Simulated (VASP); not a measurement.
Input of a VASP 6.6.1 run:

INCAR

```
SYSTEM = Zn3Ag4
PREC = Accurate
ENCUT = 520
EDIFF = 1E-7
ISMEAR = -1
SIGMA = 0.05
LREAL = .FALSE.
LASPH = .TRUE.
NELM = 80
ALGO = Normal
ISIF = 2
LWAVE = .FALSE.
LCHARG = .FALSE.
LDIPOL = .TRUE.
IDIPOL = 3
DIPOL = 0.5 0.5 0.500
GGA = PE
EFIELD = 0.1
LVHAR = .TRUE.
LVACPOTAV = .TRUE.
```

KPOINTS

```
Automatic mesh
0
G
  11 11 1
  0 0 0
```

File POSCAR:

```
Zn3Ag4
1.0
    2.8722559075      0.0000000000      0.0000000000
    1.4357104461      2.4876875835      0.0000000000
    0.0000000000      0.0000000000     28.2526549104
Ag Zn
4 3
Direct
    0.3377031647      0.3377031647      0.2654617778
    0.3435403454      0.3435403454      0.4218205926
    0.3493775260      0.3493775260      0.5781794074
    0.3552147067      0.3552147067      0.7345382222
    0.6739752025      0.6739752025      0.3436408506
    0.6798123832      0.6798123832      0.4999996654
    0.6856495639      0.6856495639      0.6563584802
```

Potentials or basis: VASP PAW PBE potentials, release 64 (Ag, Zn).

Command:

```sh
$ cat potpaw_PBE.64/Ag/POTCAR potpaw_PBE.64/Zn/POTCAR > POTCAR
$ mpirun -np 1 vasp_std > vasp.out
```

(1) Predict the work function of the upper face.

(2) Predict the work function of the lower face.

(3) Predict the band gap on the k mesh.

## Answers

(1) 4.18 eV.

(2) 5.06 eV.

(3) none (metal or under the smearing width).

Cost: the VASP run behind this took 9.3 min of wall time on one MPI rank of Intel Xeon 6975P-C (Granite Rapids). The host was shared, so the time is rough.
